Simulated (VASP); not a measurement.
# AgB2 (P6/mmm) in VASP: further runs

The runs below take AgB2 through single point, with r2SCAN.

Everything below comes from runs of VASP 6.6.1. Logs are shortened: lines on timing, memory, paths and dates and some standing lists are left out, and cuts for length are marked.

### Step 1. The structure

The structure is hexagonal, space group P6/mmm (No. 191). Conventional cell: a = 3.000 Å, b = 3.000 Å, c = 3.240 Å, α = 90.00°, β = 90.00°, γ = 120.00°. Ag (site symmetry 6/mmm) has 12 B at 2.37 Å as nearest neighbours. Around B (site symmetry -6m2) lie 3 B at 1.73 Å.

### Step 2. Single point, r2SCAN

The input, INCAR:

```
SYSTEM = AgB2
PREC = Accurate
ENCUT = 280
EDIFF = 1E-6
ISMEAR = 0
SIGMA = 0.05
LREAL = .False.
LASPH = .True.
NELM = 100
ALGO = Normal
ISIF = 2
LWAVE = .False.
LCHARG = .False.
METAGGA = R2SCAN
LMIXTAU = .True.
ADDGRID = .False.
```

The input, KPOINTS:

```
regular mesh
0
Gamma
  6 6 5
  0 0 0
```

The input, POSCAR:

```
AgB2
1.0
    3.0000000000      0.0000000000      0.0000000000
   -1.5000000000      2.5980762114      0.0000000000
    0.0000000000      0.0000000000      3.2400000000
Ag B
1 2
Direct
    0.0172000000      0.0014340000     -0.0107780000
    0.6537670000      0.3220700000      0.4709270000
    0.3421410000      0.7037590000      0.5156140000
```

Potentials or basis: VASP PAW PBE potentials, release 64 (Ag, B).

On the command line:

```console
$ cat potpaw_PBE.64/Ag/POTCAR potpaw_PBE.64/B/POTCAR > POTCAR
$ mpirun -np 1 vasp_std > vasp.out
```

OUTCAR:

```text
SYSTEM = AgB2
   PREC = Accurate
   ENCUT = 280
   EDIFF = 1E-6
   ISMEAR = 0
   LREAL = .False.
   LASPH = .True.
   NELM = 100
   ISIF = 2
   METAGGA = R2SCAN

 Found     92 irreducible k-points:

 Following reciprocal coordinates:
            Coordinates               Weight
  0.000000  0.000000  0.000000      1.000000
  0.166667 -0.000000  0.000000      2.000000
  0.000000  0.166667  0.000000      2.000000
 -0.166667  0.166667  0.000000      2.000000
  0.333333  0.000000  0.000000      2.000000
  0.000000  0.333333  0.000000      2.000000
   k-points           NKPTS =     92   k-points in BZ     NKDIM =     92   number of bands    NBANDS=     12
   number of dos      NEDOS =    301   number of ions     NIONS =      3
   total plane-waves  NPLWV =   4608
   dimension x,y,z NGX =    16 NGY =   16 NGZ =   18
   dimension x,y,z NGXF=    32 NGYF=   32 NGZF=   36
   ions per type =               1   2
   NGX,Y,Z   is equivalent  to a cutoff of   8.87,  8.87,  9.24 a.u.
   NGXF,Y,Z  is equivalent  to a cutoff of  17.73, 17.73, 18.47 a.u.
 SYSTEM =  AgB2
   PREC   = accura    normal or accurate (medium, high low for compatibility)
   ISTART =      0    job   : 0-new  1-cont  2-samecut
   ICHARG =      2    charge: 1-file 2-atom 10-const
   ISPIN  =      1    spin polarized calculation?
   LNONCOLLINEAR =      F non collinear calculations
   LSORBIT =      F    spin-orbit coupling
   LASPH  =      T    aspherical Exc in radial PAW
   ENCUT  =  280.0 eV  20.58 Ry    4.54 a.u.   4.09  4.09  4.42*2*pi/ulx,y,z
   NELM   =    100;   NELMIN=  2; NELMDL= -5     # of ELM steps
   EDIFF  = 0.1E-05   stopping-criterion for ELM
   LREAL  =      F    real-space projection
   EDIFFG = 0.1E-04   stopping-criterion for IOM
   NSW    =      0    number of steps for IOM
   IBRION =     -1    ionic relax: 0-MD 1-quasi-New 2-CG
   NFREE  =      0    steps in history (QN), initial steepest desc. (CG)
   ISIF   =      2    stress and relaxation
   ISYM   =      2    0-nonsym 1-usesym 2-fastsym
   POTIM  = 0.5000    time-step for ionic-motion
   TEBEG  =    0.0;   TEEND  =   0.0 temperature during run
   PSTRESS=    0.0 pullay stress
   NELECT =      17.0000    total number of electrons
   NUPDOWN=      -1.0000    fix difference up-down
   EMIN   =  10.00;   EMAX   =-10.00  energy-range for DOS
   EFERMI =   0.00;   METHOD = LEGACY
   ISMEAR =     0;   SIGMA  =   0.05  broadening in eV -4-tet -1-fermi 0-gaus
   EFERMI_NEDOS =   21; number of points for ismear=-14 and -15
   IALGO  =     38    algorithm
   IMIX   =      4    mixing-type and parameters
     AMIX     =   0.40;   BMIX     =  1.00
     AMIX_MAG =   1.60;   BMIX_MAG =  1.00
  volume/ion in A,a.u.               =       8.42        56.81
  Fermi-wavevector in a.u.,A,eV,Ry     =   1.434779  2.711340 28.008838  2.058591
  Thomas-Fermi vector in A             =   2.554150
   LORBIT       =      0    0 simple, 1 ext, 2 COOP (PROOUT), +10 PAW based schemes
   METAGGA = R2SCAN    functional components
   LHFCALC =     F    Hartree Fock is set to
   AEXX    =    0.0000 exact exchange contribution
   IVDW    =     0    specifies the selected vdW correction
   LEPSILON=     F    determine dielectric tensor
   LRPA    =     F    only Hartree local field effects (RPA)
 non-spin polarized calculation
 Gauss-broadening in eV      SIGMA  =   0.05
  energy-cutoff  :      280.00
  volume of cell :       25.25
 maximum number of plane-waves:       280
   NGX =  9   NGY =  9   NGZ =  9

 number of electron      17.0000003 magnetization

 Free energy of the ion-electron system (eV)
  ---------------------------------------------------
  ext. energy  EPLUGINS =         0.00000000
  ---------------------------------------------------
  free energy    TOTEN  =       -32.95271776 eV

  energy without entropy =      -32.95135526  energy(sigma->0) =      -32.95203651

 E-fermi :  10.9012     XC(G=0): -14.2518

 val. band max:       10.8971385730   @ k =  -0.1667   0.1667   0.4000
 cond. band min:      10.9675419009   @ k =  -0.1667   0.0000   0.4000
 fundamental gap:      0.0704033280
 Fermi energy:        10.9012038292

 k-point     1 :       0.0000    0.0000    0.0000
  band No.  band energies     occupation
      1      -4.4664      2.00000
      2       3.2845      2.00000
      3       3.6619      2.00000
      4       3.8525      2.00000
      5       5.2924      2.00000
      6       5.4457      2.00000
      7       7.4233      2.00000
      8      11.0425      0.00006
      9      12.7595      0.00000
     10      15.5189      0.00000
     11      16.4292      0.00000
     12      17.5738      0.00000

 k-point     2 :       0.1667   -0.0000    0.0000
  band No.  band energies     occupation
      1      -3.9035      2.00000
      2       3.3041      2.00000
      3       3.5098      2.00000
      4       4.0818      2.00000
      5       4.3045      2.00000
      6       5.3349      2.00000
      7       9.0955      2.00000
      8       9.4723      2.00000
      9      10.6294      2.00000
     10      16.0765      0.00000
     11      16.9546      0.00000
     12      19.8197      0.00000

 k-point     3 :       0.0000    0.1667    0.0000
  band No.  band energies     occupation
      1      -3.9188      2.00000
      2       3.1937      2.00000
      3       3.4932      2.00000
      4       4.2078      2.00000
      5       4.4693      2.00000
      6       5.2393      2.00000
      7       8.9513      2.00000
      8       9.4610      2.00000
      9      10.7410      1.99999
     10      16.1635      0.00000
     11      17.6691      0.00000
     12      18.6591      0.00000

 k-point     4 :      -0.1667    0.1667    0.0000
  band No.  band energies     occupation
      1      -3.9030      2.00000
      2       3.3033      2.00000
      3       3.5256      2.00000
      4       4.0732      2.00000
      5       4.2931      2.00000
      6       5.3445      2.00000
      7       9.0928      2.00000
      8       9.5016      2.00000
      9      10.5642      2.00000
     10      16.0849      0.00000
     11      17.0058      0.00000
     12      19.8335      0.00000

 k-point     5 :       0.3333    0.0000    0.0000
  band No.  band energies     occupation
      1      -2.3158      2.00000
      2       2.1144      2.00000
      3       3.2581      2.00000
      4       3.5775      2.00000
      5       5.0118      2.00000
      6       5.1982      2.00000
      7       7.4563      2.00000
      8       8.3866      2.00000
      9      11.9410      0.00000
     10      15.9756      0.00000
     11      17.1400      0.00000
     12      18.4263      0.00000

 k-point     6 :       0.0000    0.3333    0.0000
  band No.  band energies     occupation
      1      -2.3948      2.00000
      2       2.0108      2.00000
      3       3.4627      2.00000
      4       3.6407      2.00000
      5       5.0081      2.00000
      6       5.1989      2.00000
      7       7.4675      2.00000
      8       8.6254      2.00000
      9      11.4820      0.00000
     10      15.9876      0.00000
     11      17.4190      0.00000
     12      18.4827      0.00000

 [... further k-points ...]
[... 5 lines left out ...]
  --------------------------------------------------------------------------------------
  -------------------------------------------------------------------------------------
  Total        5.6917076      7.8363986     12.2503627     -0.0536612     -0.0878231     -0.0754106
  in kB      361.1062546    497.1746207    777.2153664     -3.4044985     -5.5718748     -4.7843738
  external PRESSURE =     545.1654139 kB  Pullay stress =       0.0000000 kB

 VOLUME and BASIS-vectors are now :
 -----------------------------------------------------------------------------
  energy-cutoff  :      280.00
  volume of cell :       25.25
      direct lattice vectors                 reciprocal lattice vectors
     3.000000000  0.000000000  0.000000000     0.333333333  0.192450090  0.000000000
    -1.500000000  2.598076211  0.000000000     0.000000000  0.384900179  0.000000000
     0.000000000  0.000000000  3.240000000     0.000000000  0.000000000  0.308641975

 POSITION                                       TOTAL-FORCE (eV/Angst)
 -----------------------------------------------------------------------------------
      0.04945      0.00373      3.20508        -0.310951      0.026215      0.246300
      1.47820      0.83676      1.52580         0.193148      1.747560      1.155016
     -0.02922      1.82842      1.67059         0.117803     -1.773774     -1.401317
 -----------------------------------------------------------------------------------
    total drift:                                0.000872      0.000659     -0.000948

  FREE ENERGIE OF THE ION-ELECTRON SYSTEM (eV)
  ---------------------------------------------------
  free  energy   TOTEN  =       -32.9527177610 eV

  energy  without entropy=      -32.9513552619  energy(sigma->0) =      -32.95203651
```

Wall time 17 s (1 thread of Intel Xeon 6975P-C (Granite Rapids), shared host); peak memory 0.12 GiB.

The run converged, but a check on its numbers failed (symmetry, net force, bounds or a known fault of this set-up), so they aren't taken as properties of the crystal.

Caveat: the k mesh is coarse (spacing up to 0.40 Å⁻¹), so the values aren't converged; the cutoff lies under the usual one of these potentials, so the numbers hold a large basis-set error; the PAW data sets were made with another functional, which shifts forces and pressure a little.

### Step 3. Single point, r2SCAN

INCAR: that of step 2 with these lines changed.

```diff
@@ -2,3 +2,3 @@
 PREC = Accurate
-ENCUT = 280
+ENCUT = 460
 EDIFF = 1E-6
```

The input, KPOINTS:

```
regular mesh
0
Gamma
  5 5 4
  0 0 0
```

The input, POSCAR:

```
AgB2
1.0
    3.0000000000      0.0000000000      0.0000000000
   -1.5000000000      2.5980762114      0.0000000000
    0.0000000000      0.0000000000      3.2400000000
Ag B
1 2
Direct
    0.0000000000      0.0000000000      0.0000000000
    0.6666666667      0.3333333333      0.5000000000
    0.3333333333      0.6666666667      0.5000000000
```

Potentials or basis: VASP PAW PBE potentials, release 64 (Ag, B).

On the command line:

```console
$ cat potpaw_PBE.64/Ag/POTCAR potpaw_PBE.64/B/POTCAR > POTCAR
$ mpirun -np 1 vasp_std > vasp.out
```

OUTCAR:

```text
SYSTEM = AgB2
   PREC = Accurate
   ENCUT = 460
   EDIFF = 1E-6
   ISMEAR = 0
   LREAL = .False.
   LASPH = .True.
   NELM = 100
   ISIF = 2
   METAGGA = R2SCAN

 Found     15 irreducible k-points:

 Following reciprocal coordinates:
            Coordinates               Weight
  0.000000  0.000000  0.000000      1.000000
  0.200000 -0.000000  0.000000      6.000000
  0.400000 -0.000000  0.000000      6.000000
  0.200000  0.200000  0.000000      6.000000
  0.400000  0.200000  0.000000      6.000000
  0.000000  0.000000  0.250000      2.000000
   k-points           NKPTS =     15   k-points in BZ     NKDIM =     15   number of bands    NBANDS=     12
   number of dos      NEDOS =    301   number of ions     NIONS =      3
   total plane-waves  NPLWV =  13824
   dimension x,y,z NGX =    24 NGY =   24 NGZ =   24
   dimension x,y,z NGXF=    48 NGYF=   48 NGZF=   48
   ions per type =               1   2
   NGX,Y,Z   is equivalent  to a cutoff of  13.30, 13.30, 12.31 a.u.
   NGXF,Y,Z  is equivalent  to a cutoff of  26.60, 26.60, 24.63 a.u.
 SYSTEM =  AgB2
   PREC   = accura    normal or accurate (medium, high low for compatibility)
   ISTART =      0    job   : 0-new  1-cont  2-samecut
   ICHARG =      2    charge: 1-file 2-atom 10-const
   ISPIN  =      1    spin polarized calculation?
   LNONCOLLINEAR =      F non collinear calculations
   LSORBIT =      F    spin-orbit coupling
   LASPH  =      T    aspherical Exc in radial PAW
   ENCUT  =  460.0 eV  33.81 Ry    5.81 a.u.   5.25  5.25  5.67*2*pi/ulx,y,z
   NELM   =    100;   NELMIN=  2; NELMDL= -5     # of ELM steps
   EDIFF  = 0.1E-05   stopping-criterion for ELM
   LREAL  =      F    real-space projection
   EDIFFG = 0.1E-04   stopping-criterion for IOM
   NSW    =      0    number of steps for IOM
   IBRION =     -1    ionic relax: 0-MD 1-quasi-New 2-CG
   NFREE  =      0    steps in history (QN), initial steepest desc. (CG)
   ISIF   =      2    stress and relaxation
   ISYM   =      2    0-nonsym 1-usesym 2-fastsym
   POTIM  = 0.5000    time-step for ionic-motion
   TEBEG  =    0.0;   TEEND  =   0.0 temperature during run
   PSTRESS=    0.0 pullay stress
   NELECT =      17.0000    total number of electrons
   NUPDOWN=      -1.0000    fix difference up-down
   EMIN   =  10.00;   EMAX   =-10.00  energy-range for DOS
   EFERMI =   0.00;   METHOD = LEGACY
   ISMEAR =     0;   SIGMA  =   0.05  broadening in eV -4-tet -1-fermi 0-gaus
   EFERMI_NEDOS =   21; number of points for ismear=-14 and -15
   IALGO  =     38    algorithm
   IMIX   =      4    mixing-type and parameters
     AMIX     =   0.40;   BMIX     =  1.00
     AMIX_MAG =   1.60;   BMIX_MAG =  1.00
  volume/ion in A,a.u.               =       8.42        56.81
  Fermi-wavevector in a.u.,A,eV,Ry     =   1.434779  2.711340 28.008838  2.058591
  Thomas-Fermi vector in A             =   2.554150
   LORBIT       =      0    0 simple, 1 ext, 2 COOP (PROOUT), +10 PAW based schemes
   METAGGA = R2SCAN    functional components
   LHFCALC =     F    Hartree Fock is set to
   AEXX    =    0.0000 exact exchange contribution
   IVDW    =     0    specifies the selected vdW correction
   LEPSILON=     F    determine dielectric tensor
   LRPA    =     F    only Hartree local field effects (RPA)
 non-spin polarized calculation
 Gauss-broadening in eV      SIGMA  =   0.05
  energy-cutoff  :      460.00
  volume of cell :       25.25
 maximum number of plane-waves:       577
 NGX is ok and might be reduce to    24
   NGX = 11   NGY = 11   NGZ = 11

 number of electron      16.9999992 magnetization

 Free energy of the ion-electron system (eV)
  ---------------------------------------------------
  ext. energy  EPLUGINS =         0.00000000
  ---------------------------------------------------
  free energy    TOTEN  =       -33.20274458 eV

  energy without entropy =      -33.20062439  energy(sigma->0) =      -33.20168448

 E-fermi :  10.5282     XC(G=0): -14.2662

 val. band max:       10.4939865738   @ k =   0.4000  -0.0000   0.2500
 cond. band min:      10.6841214826   @ k =   0.2000  -0.0000   0.5000
 fundamental gap:      0.1901349088
 Fermi energy:        10.5281897492

 k-point     1 :       0.0000    0.0000    0.0000
  band No.  band energies     occupation
      1      -4.5013      2.00000
      2       3.3592      2.00000
      3       3.7943      2.00000
      4       3.7943      2.00000
      5       5.4298      2.00000
      6       5.4298      2.00000
      7       7.3189      2.00000
      8      11.7379      0.00000
      9      11.7379      0.00000
     10      16.5325      0.00000
     11      16.5325      0.00000
     12      16.7728      0.00000

 k-point     2 :       0.2000   -0.0000    0.0000
  band No.  band energies     occupation
      1      -3.7033      2.00000
      2       3.1401      2.00000
      3       3.6320      2.00000
      4       4.1321      2.00000
      5       4.3026      2.00000
      6       5.3190      2.00000
      7       9.1105      2.00000
      8       9.5660      2.00000
      9       9.7800      2.00000
     10      16.4716      0.00000
     11      17.7887      0.00000
     12      19.1138      0.00000

 k-point     3 :       0.4000   -0.0000    0.0000
  band No.  band energies     occupation
      1      -1.5282      2.00000
      2       1.3381      2.00000
      3       3.1973      2.00000
      4       3.4476      2.00000
      5       5.1449      2.00000
      6       5.5218      2.00000
      7       7.2665      2.00000
      8       7.6086      2.00000
      9      12.8375      0.00000
     10      16.1224      0.00000
     11      16.9152      0.00000
     12      17.8143      0.00000

 k-point     4 :       0.2000    0.2000    0.0000
  band No.  band energies     occupation
      1      -2.2009      2.00000
      2       2.2530      2.00000
      3       3.5123      2.00000
      4       3.5237      2.00000
      5       4.9029      2.00000
      6       4.9902      2.00000
      7       7.4178      2.00000
      8       7.6755      2.00000
      9      12.1742      0.00000
     10      17.0555      0.00000
     11      17.3312      0.00000
     12      19.6824      0.00000

 k-point     5 :       0.4000    0.2000    0.0000
  band No.  band energies     occupation
      1       0.2372      2.00000
      2       0.4833      2.00000
      3       2.6859      2.00000
      4       3.3872      2.00000
      5       4.4919      2.00000
      6       5.9115      2.00000
      7       6.2828      2.00000
      8       6.9974      2.00000
      9      14.9509      0.00000
     10      15.3037      0.00000
     11      18.2820      0.00000
     12      19.7489      0.00000

 k-point     6 :       0.0000    0.0000    0.2500
  band No.  band energies     occupation
      1      -3.7022      2.00000
      2       2.5247      2.00000
      3       4.0868      2.00000
      4       4.0868      2.00000
      5       5.0161      2.00000
      6       5.0161      2.00000
      7       6.0385      2.00000
      8      11.0538      0.00000
      9      11.0538      0.00000
     10      18.1011      0.00000
     11      18.1011      0.00000
     12      18.1601      0.00000

 [... further k-points ...]
[... 5 lines left out ...]
  --------------------------------------------------------------------------------------
  -------------------------------------------------------------------------------------
  Total        6.3854029      6.3854029     12.7245276      0.0000000     -0.0000000      0.0000000
  in kB      405.1172533    405.1172533    807.2984168      0.0000000     -0.0000000      0.0000000
  external PRESSURE =     539.1776411 kB  Pullay stress =       0.0000000 kB

 VOLUME and BASIS-vectors are now :
 -----------------------------------------------------------------------------
  energy-cutoff  :      460.00
  volume of cell :       25.25
      direct lattice vectors                 reciprocal lattice vectors
     3.000000000  0.000000000  0.000000000     0.333333333  0.192450090  0.000000000
    -1.500000000  2.598076211  0.000000000     0.000000000  0.384900179  0.000000000
     0.000000000  0.000000000  3.240000000     0.000000000  0.000000000  0.308641975

 POSITION                                       TOTAL-FORCE (eV/Angst)
 -----------------------------------------------------------------------------------
      0.00000      0.00000      0.00000         0.000000     -0.000000     -0.000000
      1.50000      0.86603      1.62000         0.000000     -0.000000      0.000000
     -0.00000      1.73205      1.62000        -0.000000      0.000000     -0.000000
 -----------------------------------------------------------------------------------
    total drift:                               -0.000000      0.000000      0.000000

  FREE ENERGIE OF THE ION-ELECTRON SYSTEM (eV)
  ---------------------------------------------------
  free  energy   TOTEN  =       -33.2027445752 eV

  energy  without entropy=      -33.2006243914  energy(sigma->0) =      -33.20168448
```

Wall time 10 s (1 thread of Intel Xeon 6975P-C (Granite Rapids), shared host); peak memory 0.14 GiB.

These settings aren't checked as converged: the numbers below hold their error.

What came out:

```yaml
Free_energy: -33.2027 eV
Pressure: 53.9 GPa
Band_gap_on_the_k_mesh: none (metal or under the smearing width)
```

Caveat: the k mesh is coarse (spacing up to 0.48 Å⁻¹), so the values aren't converged; the pressure on the cell as given is tens of GPa; the PAW data sets were made with another functional, which shifts forces and pressure a little.

(Continued in part 2 of 2.)
